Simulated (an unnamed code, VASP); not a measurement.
# Cross-check of SnO2 between VASP and the unnamed code

One calculation is typed for both programs; each brings its own data sets. How far apart do they land? The cell is taken from a series of runs on this material, whose earlier steps may have relaxed, scaled, displaced or heated it; both programs get it as it stands.

Program: the unnamed code. Level of theory: plane waves, with VASP 6.6.1 beside it; PBE, r2SCAN and PBE, spin-orbit coupling. Results are calculated unless marked as measured.

**1. Set-up**

Symmetry: Pnnm, No. 58, orthorhombic system. Conventional cell: a = 4.788 Å, b = 4.867 Å, c = 3.241 Å, α = 90.00°, β = 90.00°, γ = 90.00°. Nearest to Sn lie 6 O at 2.09 to 2.10 Å. Nearest to O lie 3 Sn at 2.09 to 2.10 Å. Farther neighbours and most contacts between anions are not listed.

Structure file:

```cif
data_structure
_symmetry_space_group_name_H-M 'Pnnm'
_symmetry_Int_Tables_number 58
_cell_length_a 4.7880
_cell_length_b 4.8666
_cell_length_c 3.2409
_cell_angle_alpha 90.000
_cell_angle_beta 90.000
_cell_angle_gamma 90.000
_cell_volume 75.52
loop_
_atom_site_label
_atom_site_type_symbol
_atom_site_symmetry_multiplicity
_atom_site_Wyckoff_symbol
_atom_site_fract_x
_atom_site_fract_y
_atom_site_fract_z
_atom_site_occupancy
Sn1 Sn 2 a 0.50000 0.50000 0.50000 1
O1 O 4 g 0.29185 0.32104 0.00000 1
```

**2. VASP: single point, PBE**

With cell and atoms fixed, the geometry can't cause a difference; cores, projectors, grids and the points listed under the comparison can.

Lines of VASP's logs that name or quote its potential files are left out.

The input, INCAR:

```
SYSTEM = SnO2
PREC = Accurate
ENCUT = 600
EDIFF = 1E-06
NELM = 120
ISMEAR = -1
SIGMA = 0.02
LREAL = .FALSE.
ALGO = Normal
GGA = PE
NBANDS = 32
LORBIT = 11
LWAVE = .FALSE.
LCHARG = .FALSE.
ISIF = 2
LASPH = .TRUE.
GGA_COMPAT = .FALSE.
EFERMI = MIDGAP
KPAR = 2
```

The input, POSCAR:

```
SnO2
1.0
    4.7880040000      0.0000000000      0.0000000000
    0.0000000000      4.8665820000      0.0000000000
    0.0000000000      0.0000000000      3.2408980000
Sn O
2 4
Direct
    0.5000000000      0.5000000000      0.5000000000
    0.0000000000      0.0000000000      0.0000000000
    0.2918550000      0.3210420000      0.0000000000
    0.7918550000      0.1789580000      0.5000000000
    0.2081450000      0.8210420000      0.5000000000
    0.7081450000      0.6789580000      0.0000000000
```

The input, KPOINTS:

```
Automatic mesh
0
Gamma
6 6 8
0 0 0
```

Potentials, in the order of the species: Sn_d and O (PBE family, release 64).

Command:

```console
$ mpirun -np 2 vasp_std
```

Numbers of over 12 decimals in the logs are rounded to 6 here.

What it wrote:

```text
[banner, memory and clock lines left out]
running    2 mpi-ranks, on    1 nodes
 distrk:  each k-point on    1 cores,    2 groups
 distr:  one band on    1 cores,    1 groups

 POSCAR found type information on POSCAR SnO
 POSCAR found :  2 types and       6 ions
 LDA part: xc-table for (Slater+PW92), standard interpolation
 POSCAR, INCAR and KPOINTS ok, starting setup
 FFT: planning ... GRIDC
 FFT: planning ... GRID_SOFT
 FFT: planning ... GRID
 WAVECAR not read
 entering main loop
       N       E                     dE             d eps       ncg     rms          rms(c)
DAV:   1     0.677859025174E+03    0.67786E+03   -0.28497E+04  5584   0.273E+03
DAV:   2     0.623896917684E+02   -0.61547E+03   -0.58920E+03  5664   0.713E+02
DAV:   3    -0.380256275197E+02   -0.10042E+03   -0.98843E+02  5872   0.231E+02
DAV:   4    -0.432635247512E+02   -0.52379E+01   -0.52109E+01  6176   0.575E+01
DAV:   5    -0.434243219076E+02   -0.16080E+00   -0.16074E+00  6408   0.104E+01    0.156E+01
DAV:   6    -0.372385868051E+02    0.61857E+01   -0.23026E+01  8304   0.703E+01    0.580E+00
DAV:   7    -0.373397104963E+02   -0.10112E+00   -0.20403E+00  5824   0.837E+00    0.320E+00
DAV:   8    -0.373193115279E+02    0.20399E-01   -0.27048E-01  7720   0.474E+00    0.748E-01
DAV:   9    -0.373070235148E+02    0.12288E-01   -0.64530E-02  8208   0.346E+00    0.133E-01
DAV:  10    -0.373078401438E+02   -0.81663E-03   -0.50439E-03  7016   0.663E-01    0.450E-02
DAV:  11    -0.373079217719E+02   -0.81628E-04   -0.26558E-04  8096   0.170E-01    0.216E-02
DAV:  12    -0.373079258509E+02   -0.40790E-05   -0.22707E-05  6104   0.316E-02    0.159E-02
DAV:  13    -0.373079217936E+02    0.40573E-05   -0.16196E-05  6544   0.525E-02    0.255E-03
DAV:  14    -0.373079220491E+02   -0.25557E-06   -0.96769E-07  3920   0.898E-03
   1 F= -.37307922E+02 E0= -.37307922E+02  d E =-.174355E-10
```

OUTCAR, selected parts (step 2):

```text
ion  position               nearest neighbor table
   1  0.500  0.500  0.500-   3 2.09   6 2.09   3 2.09   6 2.09   5 2.10   4 2.10
   2  0.000  0.000  0.000-   4 2.09   5 2.09   4 2.09   5 2.09   3 2.10   6 2.10
   3  0.292  0.321  0.000-   1 2.09   1 2.09   2 2.10
   4  0.792  0.179  0.500-   2 2.09   2 2.09   1 2.10
   5  0.208  0.821  0.500-   2 2.09   2 2.09   1 2.10
   6  0.708  0.679  0.000-   1 2.09   1 2.09   2 2.10

  LATTYP: Found a simple orthorhombic cell.
 ALAT       =     3.2408980000
 B/A-ratio  =     1.4773695439
 C/A-ratio  =     1.5016152930

 Subroutine GETGRP returns: Found  8 space group operations
 (whereof  4 operations were pure point group operations)

The static configuration has the point symmetry C_2h.
 The point group associated with its full space group is D_2h.

 Found     80 irreducible k-points:

   k-points           NKPTS =     80   k-points in BZ     NKDIM =     80   number of bands    NBANDS=     32

   dimension x,y,z NGX =    40 NGY =   40 NGZ =   28
   dimension x,y,z NGXF=    80 NGYF=   80 NGZF=   56

   ENCUT  =  600.0 eV  44.10 Ry    6.64 a.u.   9.56  9.72  6.47*2*pi/ulx,y,z

   NELECT =      52.0000    total number of electrons

 k-points in reciprocal lattice and weights: Automatic mesh
   0.00000000  0.00000000  0.00000000       0.003
   0.16666667  0.00000000  0.00000000       0.007
   0.33333333  0.00000000  0.00000000       0.007
   0.50000000  0.00000000  0.00000000       0.003
   0.00000000  0.16666667  0.00000000       0.007
   0.16666667  0.16666667  0.00000000       0.014
   0.33333333  0.16666667  0.00000000       0.014
   0.50000000  0.16666667  0.00000000       0.007
   0.00000000  0.33333333  0.00000000       0.007
[...]
0.33333333  0.50000000  0.50000000       0.007
   0.50000000  0.50000000  0.50000000       0.003

 average (electrostatic) potential at core
       1-100.1157       2-100.1157       3 -68.4352       4 -68.4352       5 -68.4352
       6 -68.4352

 E-fermi :   5.8202

 k-point     1 :       0.0000    0.0000    0.0000
  band No.  band energies     occupation
    ...
     22       4.2553      2.00000
     23       4.2910      2.00000
     24       4.8029      2.00000
     25       4.8091      2.00000
     26       5.4223      2.00000
     27       6.2180      0.00000
     28      11.1606      0.00000
     29      11.5046      0.00000
     30      11.6609      0.00000
     31      15.6247      0.00000
    ...

 k-point     2 :       0.1667    0.0000    0.0000
  band No.  band energies     occupation
    ...
     22       4.2002      2.00000
     23       4.2794      2.00000
     24       4.2954      2.00000
     25       4.8221      2.00000
     26       5.3928      2.00000
     27       6.9028      0.00000
     28      10.8774      0.00000
     29      11.6783      0.00000
     30      11.7414      0.00000
     31      15.8629      0.00000
    ...

 k-point     3 :       0.3333    0.0000    0.0000
  band No.  band energies     occupation
    ...
     22       3.9137      2.00000
     23       4.3054      2.00000
     24       4.3076      2.00000
     25       4.8789      2.00000
     26       5.1965      2.00000
     27       8.0887      0.00000
     28      10.2503      0.00000
     29      11.8502      0.00000
     30      12.0489      0.00000
     31      16.1031      0.00000
    ...

  Total        0.0003955     -0.0996004     -0.0722740      0.0000000      0.0000000      0.0000000
  in kB        0.0083908     -2.1131370     -1.5333766      0.0000000      0.0000000      0.0000000
  external PRESSURE =      -1.2127076 kB  Pullay stress =       0.0000000 kB

  energy-cutoff  :      600.00
  volume of cell :       75.52
      direct lattice vectors                 reciprocal lattice vectors
     4.788004000  0.000000000  0.000000000     0.208855298  0.000000000  0.000000000
     0.000000000  4.866582000  0.000000000     0.000000000  0.205483027  0.000000000
     0.000000000  0.000000000  3.240898000     0.000000000  0.000000000  0.308556456

 POSITION                                       TOTAL-FORCE (eV/Angst)
 -----------------------------------------------------------------------------------
      2.39400      2.43329      1.62045         0.000000     -0.000000      0.000000
      0.00000      0.00000      0.00000         0.000000     -0.000000      0.000000
      1.39740      1.56238      0.00000         0.046166     -0.047393      0.000000
      3.79140      0.87091      1.62045         0.046166      0.047393      0.000000
      0.99660      3.99567      1.62045        -0.046166     -0.047393     -0.000000
      3.39060      3.30420      0.00000        -0.046166      0.047393     -0.000000
 -----------------------------------------------------------------------------------
    total drift:                               -0.000000      0.000000     -0.000000

  FREE ENERGIE OF THE ION-ELECTRON SYSTEM (eV)
  ---------------------------------------------------
  free  energy   TOTEN  =       -37.3079220491 eV

  energy  without entropy=      -37.3079220491  energy(sigma->0) =      -37.30792205

 total charge
# of ion       s       p       d       tot
------------------------------------------
    1        0.881   1.022  10.325  12.228
    2        0.881   1.022  10.325  12.228
    3        1.558   3.480   0.000   5.037
    4        1.558   3.480   0.000   5.037
    5        1.558   3.480   0.000   5.037
    6        1.558   3.480   0.000   5.037
--------------------------------------------------
tot          7.993  15.963  20.650  44.606

[... 3 further parts left out ...]
```

The run ends at a pressure of -0.12 GPa, with forces up to 0.066 eV/Å.

**3. The unnamed code: single point, PBE**

The unnamed code runs on its default PAW (the set named soft_2) files.

The same cell, functional, mesh and smearing now go to the unnamed code, which takes its cutoff from its data sets.

The input, input.yaml:

```yaml
crystal:
  lattice:
    - [4.788004, 0.0, 0.0]
    - [0.0, 4.866582, 0.0]
    - [0.0, 0.0, 3.240898]
  atoms:
    - { symbol: Sn, position: [0.5, 0.5, 0.5] }
    - { symbol: Sn, position: [0.0, 0.0, 0.0] }
    - { symbol: O, position: [0.291855, 0.321042, 0.0] }
    - { symbol: O, position: [0.791855, 0.178958, 0.5] }
    - { symbol: O, position: [0.208145, 0.821042, 0.5] }
    - { symbol: O, position: [0.708145, 0.678958, 0.0] }
kpoints:
  mp_grid: { grid: [6, 6, 8] }
  band_path:
    path:
      - [[0.0, 0.0, 0.0], [0.5, 0.0, 0.0], [0.5, 0.5, 0.0], [0.0, 0.5, 0.0], [0.0, 0.0, 0.0], [0.0, 0.0, 0.5], [0.5, 0.0, 0.5], [0.5, 0.5, 0.5], [0.0, 0.5, 0.5], [0.0, 0.0, 0.5]]
      - [[0.5, 0.0, 0.0], [0.5, 0.0, 0.5]]
      - [[0.0, 0.5, 0.0], [0.0, 0.5, 0.5]]
      - [[0.5, 0.5, 0.0], [0.5, 0.5, 0.5]]
    npoints: 10
hamiltonian:
  xc: pbe
scf:
  occupations: { method: fermi_dirac, width: 0.02 }
  n_extra_bands: 6
output:
  forces: true
  stress: true
  eigenvalues: true
  write_density: true
  write_potential: true
  elf: true
  volumetric_format: npy
```

What it wrote:

```text
scf.n_extra_bands = 6 over 26 filled bands (N_el = 52.0): the run solves 32 bands
GPUs: using 1 of 1 available (devices: 1).
Engine: dft, x86_64-unknown-linux-gnu
Pseudopotentials: kind: paw
Pseudopotential: Sn, paw, valence charge 14, recommended cutoff 420 eV (normal), Sn.paw
Pseudopotential: O, paw, valence charge 6, recommended cutoff 420 eV (normal), O.paw
Functional definition: PBE
  parameter kappa = 0.804
  parameter beta = 0.066725
  exchange = pbe_x(kappa = kappa, mu = beta*pi^2/3)
  correlation = pbe_c(beta = beta)
device memory: the entry about to start is reckoned to put 3.4 GiB on a device that reports 74.6 GiB free (of which the cap on the GPU budget leaves the run 24.0 GiB)
GPU FFT provider: cuFFT
GPU libraries: cuBLAS 13.8.2, cuFFT 12.4.0, cuSOLVER 12.3.4
Crystal: 6 atoms, lattice volume = 75.517 Å³
Basis set: ecut = 420 eV, 1479 PW (Γ), exchange–correlation on 72×72×48 points (8 copies of the dense FFT grid, shifted against one another)
Bands: 32, of which v1, the nominal top of the filled ones, is band 26 counted from 1 (25 counted from 0)
Symmetry: 8 space group operations
Space group: Pnnm (ITA 58), of the structure as read, at distance tolerance 4.2e-5 Å
k-points: 80 of 288
Non-local potential: Sn, projectors of the file, l = 0: 2, l = 1: 2, l = 2: 2, l = 3: 2
Non-local potential: O, projectors of the file, l = 0: 2, l = 1: 2, l = 2: 1
PAW form: soft (Blöchl's): semilocal exchange-correlation on the pseudo side does not see the compensation charge
PAW one-centre angular grid: Sn, 590 points (default); XC on 64 Gauss nodes
PAW one-centre angular grid: O, 110 points (default); XC on 64 Gauss nodes
Initial density: superposition of atomic densities (neutral atoms: chi_scale 0, normalization atom), corrected by the library's trained network
Initial wavefunctions: pseudopotential atomic-orbital guess
GPU buffer pool allocated for 31104 grid points (all kernels)
GPU transforms: local potential and band sums: pruned to the plane-wave sphere, on 36×36×24
Functional: x = pbe(κ = 0.804, μ = 0.219515), c = pbe(β = 0.066725)
SCF iter   1: F=—  HF=-14317.954227 eV  |F-HF|=—  |Δ(HF+E_count)|=         —  Δρ=1.33e-3  dr2=6.06e-4  ethr=1.77e-3  ⟨swp⟩=6.7  Hψ=11518  notcnv=0
preconditioner: auto → Resta (q_TF=auto, 2.564 Å⁻¹)  ε∞=3.6  [insulator: Δε(μ)=0.810 eV  Ē_g=19.221 eV  σ=0.020 eV  W_gap=1.00  n_scr=18 (ndim 8)  ℏωp=30.8 eV  f_vac=0.031  D(μ)=0.00/eV (n_scr^D=0)  ε∞_Penn≈3.6]
SCF iter   2: F=—  HF=-14317.955247 eV  |F-HF|=—  |Δ(HF+E_count)|=   1.02e-3  Δρ=6.45e-4  dr2=1.26e-4  ethr=1.17e-6  ⟨swp⟩=2.4  Hψ=5615  notcnv=0  defer=97
SCF iter   3: F=—  HF=-14317.955618 eV  |F-HF|=—  |Δ(HF+E_count)|=   3.71e-4  Δρ=2.69e-4  dr2=3.37e-5  ethr=2.42e-7  ⟨swp⟩=2.8  Hψ=4605  notcnv=0  defer=97
SCF iter   4: F=—  HF=-14317.955799 eV  |F-HF|=—  |Δ(HF+E_count)|=   1.81e-4  Δρ=4.19e-5  dr2=1.13e-6  ethr=6.48e-8  ⟨swp⟩=2.0  Hψ=3515  notcnv=0  defer=97
iter 5 did not close the SCF: its close was put off for the readings that it lacked (scf_convergence_deferred on its scf_iter line)
SCF iter   5: F=-14317.955801 eV  HF=-14317.955801 eV  |F-HF|=5.86e-8  |Δ(HF+E_count)|=   1.70e-6  Δρ=1.21e-5  dr2=8.18e-8  ethr=2.18e-9  ⟨swp⟩=2.6  Hψ=4528  notcnv=0  defer=97
SCF iter   6: F=-14317.955801 eV  HF=-14317.955801 eV  |F-HF|=6.51e-9  |Δ(HF+E_count)|=   8.27e-8  Δρ=4.15e-6  dr2=8.96e-9  ethr=1.57e-10  ⟨swp⟩=10.5  Hψ=18497  notcnv=0
SCF 1 converged in 6 iterations: F = -14317.955801 eV  dr2 = 8.96e-9
  greatest PAW one-centre occupation: 0.996 electrons in one spin orbital (limit 2), on the Sn atom at site 1 (counted from 0), in its partial waves of l = 2
device memory: the entry about to start is reckoned to put 3.1 GiB on a device that reports 68.0 GiB free (of which the cap on the GPU budget leaves the run 24.0 GiB)
NSCF: frozen V_eff on 124 k-points, pencils in batches of 32, up to order 144
SCF converged after 6 iterations
Free energy (F): -14317.955801 eV
Harris-Foulkes:  -14317.955801 eV  (|F-HF|=6.51e-9)
Internal energy: -14317.955801 eV  (E = F + TS)
E sigma→0 (E₀):  -14317.955801 eV
Fermi energy:    9.041129 eV
--- Per-component energies (eV) ---
  E_band       = -154.921609
  E_kinetic    = 1077.547198
  E_local      = -2955.257541  (includes V_loc(G=0)·N_el)
  E_nonlocal   = 133.751493
  E_hartree    = 1519.776075
  E_xc         = -1053.178035
  E_vxc        = -561.558813  (∫ρ·V_xc dr)
  E_paw        = -8928.141815  (= ΣΔE_a)
  E_vpaw       = -888.966328  (= ΣTr[D̂ρ^β])
  E_aug_tail   = 0.009899  (compensation charges beyond the density's cutoff)
  E_ewald      = -4112.463075
  E_smearing   = -0.000000  (= −TS)
  E_closure    = 0.000000  (closes the sum)
  Σ components = -14317.955801   (vs F -14317.955801, Δ=0.00e0)
--- Forces (eV/Å), atoms counted from 1 ---
  atom   1  Sn     0.00000000     0.00000000     0.00000000
  atom   2  Sn     0.00000000     0.00000000     0.00000000
  atom   3  O      0.06022411    -0.03873746     0.00000000
  atom   4  O      0.06022411     0.03873746     0.00000000
  atom   5  O     -0.06022411    -0.03873746     0.00000000
  atom   6  O     -0.06022411     0.03873746     0.00000000
  max |Σ_I F_I| component: 0.00e0 eV/Å
--- Stress (GPa, compression-positive) ---
       -0.341206       0.000000       0.000000
        0.000000      -0.534849       0.000000
        0.000000       0.000000      -0.766189
  P = ⅓ Tr σ = -0.5474 GPa (-5.474 kbar)
--- Band table (eV; the first three rows and the last of 80) ---
  k-point 0: bands = [... 22 lower, 7.5086, 8.0185, 8.0250, 8.6333, 9.4400, 14.3870, 14.7331, 14.8896, ... 2 higher]
  k-point 1: bands = [... 22 lower, 6.9894, 8.0312, 8.0558, 8.5690, 10.4097, 14.6642, 15.3536, 15.5054, ... 2 higher]
  k-point 2: bands = [... 22 lower, 6.2253, 7.9135, 7.9852, 8.2537, 11.9766, 15.0504, 16.7383, 16.8515, ... 2 higher]
  k-point 79: bands = [... 22 lower, 7.8079, 7.8079, 7.9776, 7.9776, 13.0738, 13.0738, 17.3416, 17.3416, ... 2 higher]
```

Elapsed: 10 s, on 1 × NVIDIA H100 80GB HBM3 (shared by up to 3 runs) with 3 threads of AMD EPYC 7R13 (Zen 3), shared host.

**4. Differences**

Known differences besides the potentials themselves: the cutoff is 420 eV in the unnamed code and 600 eV in VASP. Total energies have different zeros and are not compared.

The two programs side by side:

| quantity | unnamed code | VASP | difference |
| --- | --- | --- | --- |
| pressure (GPa) | -0.55 | -0.12 | -0.43 |
| gap on the k mesh (eV) | 0.807 | 0.796 | +0.011 |

Forces (eV/Å; atoms numbered as in POSCAR):

| atom | unnamed code x, y, z | VASP x, y, z |
| --- | --- | --- |
| Sn1 | 0.000, 0.000, 0.000 | 0.000, 0.000, 0.000 |
| Sn2 | 0.000, 0.000, 0.000 | 0.000, 0.000, 0.000 |
| O3 | 0.060, -0.039, 0.000 | 0.046, -0.047, 0.000 |
| O4 | 0.060, 0.039, 0.000 | 0.046, 0.047, 0.000 |
| O5 | -0.060, -0.039, 0.000 | -0.046, -0.047, 0.000 |
| O6 | -0.060, 0.039, 0.000 | -0.046, 0.047, 0.000 |

The forces differ by 7.8 meV/Å r.m.s., which is 24.9 % of the r.m.s. force of 0.031 eV/Å (both taken over all components). A gap on the mesh is an upper bound, since the band edges may lie between its points.

**5. The unnamed code: single point, r2SCAN**

With cell and atoms fixed, the geometry can't cause a difference; cores, projectors, grids and the points listed under the comparison can.

The cell is taken from a series of runs on this material, whose earlier steps may have relaxed, scaled, displaced or heated it; both programs get it as it stands.

The input, input.yaml:

```yaml
crystal:
  lattice:
    - [4.788004, 0.0, 0.0]
    - [0.0, 4.866582, 0.0]
    - [0.0, 0.0, 3.240898]
  atoms:
    - { symbol: Sn, position: [0.5, 0.5, 0.5] }
    - { symbol: Sn, position: [0.0, 0.0, 0.0] }
    - { symbol: O, position: [0.291855, 0.321042, 0.0] }
    - { symbol: O, position: [0.791855, 0.178958, 0.5] }
    - { symbol: O, position: [0.208145, 0.821042, 0.5] }
    - { symbol: O, position: [0.708145, 0.678958, 0.0] }
kpoints:
  mp_grid: { grid: [6, 6, 8] }
  band_path:
    path:
      - [0.0, 0.0, 0.0]
      - [0.5, 0.0, 0.0]
      - [0.5, 0.5, 0.0]
      - [0.0, 0.5, 0.0]
      - [0.0, 0.0, 0.5]
      - [0.5, 0.0, 0.5]
      - [0.5, 0.5, 0.5]
      - [0.0, 0.5, 0.5]
      - [0.05, 0.0, 0.0]
    npoints: 1
hamiltonian:
  xc: r2scan
scf:
  occupations: { method: fixed }
  n_extra_bands: 6
output:
  forces: true
  stress: true
  eigenvalues: true
```

What it wrote:

```text
[...]
GPUs: using 1 of 1 available (devices: 1).
[...]
GPU FFT provider: cuFFT
GPU libraries: cuBLAS 13.8.2, cuFFT 12.4.0, cuSOLVER 12.3.4
Crystal: 6 atoms, lattice volume = 75.517 Å³
Basis set: ecut = 500 eV, 1931 PW (Γ), exchange–correlation on 144×144×96 points (64 copies of the dense FFT grid, shifted against one another)
[...]
k-point 0: bands = [... 22 lower, 7.1072, 7.5804, 7.5891, 8.2173, 9.6162, 14.6662, 15.0488, 15.2078, ... 2 higher]
  k-point 1: bands = [... 22 lower, 6.5857, 7.5949, 7.6220, 8.1277, 10.5661, 14.9667, 15.6846, 15.8394, ... 2 higher]
  k-point 2: bands = [... 22 lower, 5.7991, 7.4701, 7.5466, 7.8024, 12.1808, 15.4010, 17.1229, 17.2395, ... 2 higher]
  k-point 79: bands = [... 22 lower, 7.3633, 7.3633, 7.5122, 7.5122, 13.3871, 13.3871, 17.6815, 17.6815, ... 2 higher]
[key lines of the parts left out:]
SCF converged after 7 iterations
Free energy (F): -14352.329593 eV
Fermi energy:    8.217308 eV
P = ⅓ Tr σ = -8.1932 GPa (-81.932 kbar)
```

Run time: 5.3 s. Hardware: 1 × NVIDIA H100 80GB HBM3 (shared by up to 3 runs) with 3 threads of AMD EPYC 7R13 (Zen 3), shared host.

[end of part 1 of 2]

[Lines on the potential files, build, host, timing and source positions are cut from VASP's logs without a mark.]

[Logs are printed without paths, hosts, clocks, repeated set-up lines and the standing remarks that a program may print on its own settings, such as how far it seeks lower states.]

[Hosts, paths, dates, database ids (printed as entryN), source tags and the programs' standing remarks are cut or masked in the printed files.]

[VASP runs that did not converge can be left out without a line of their own.]
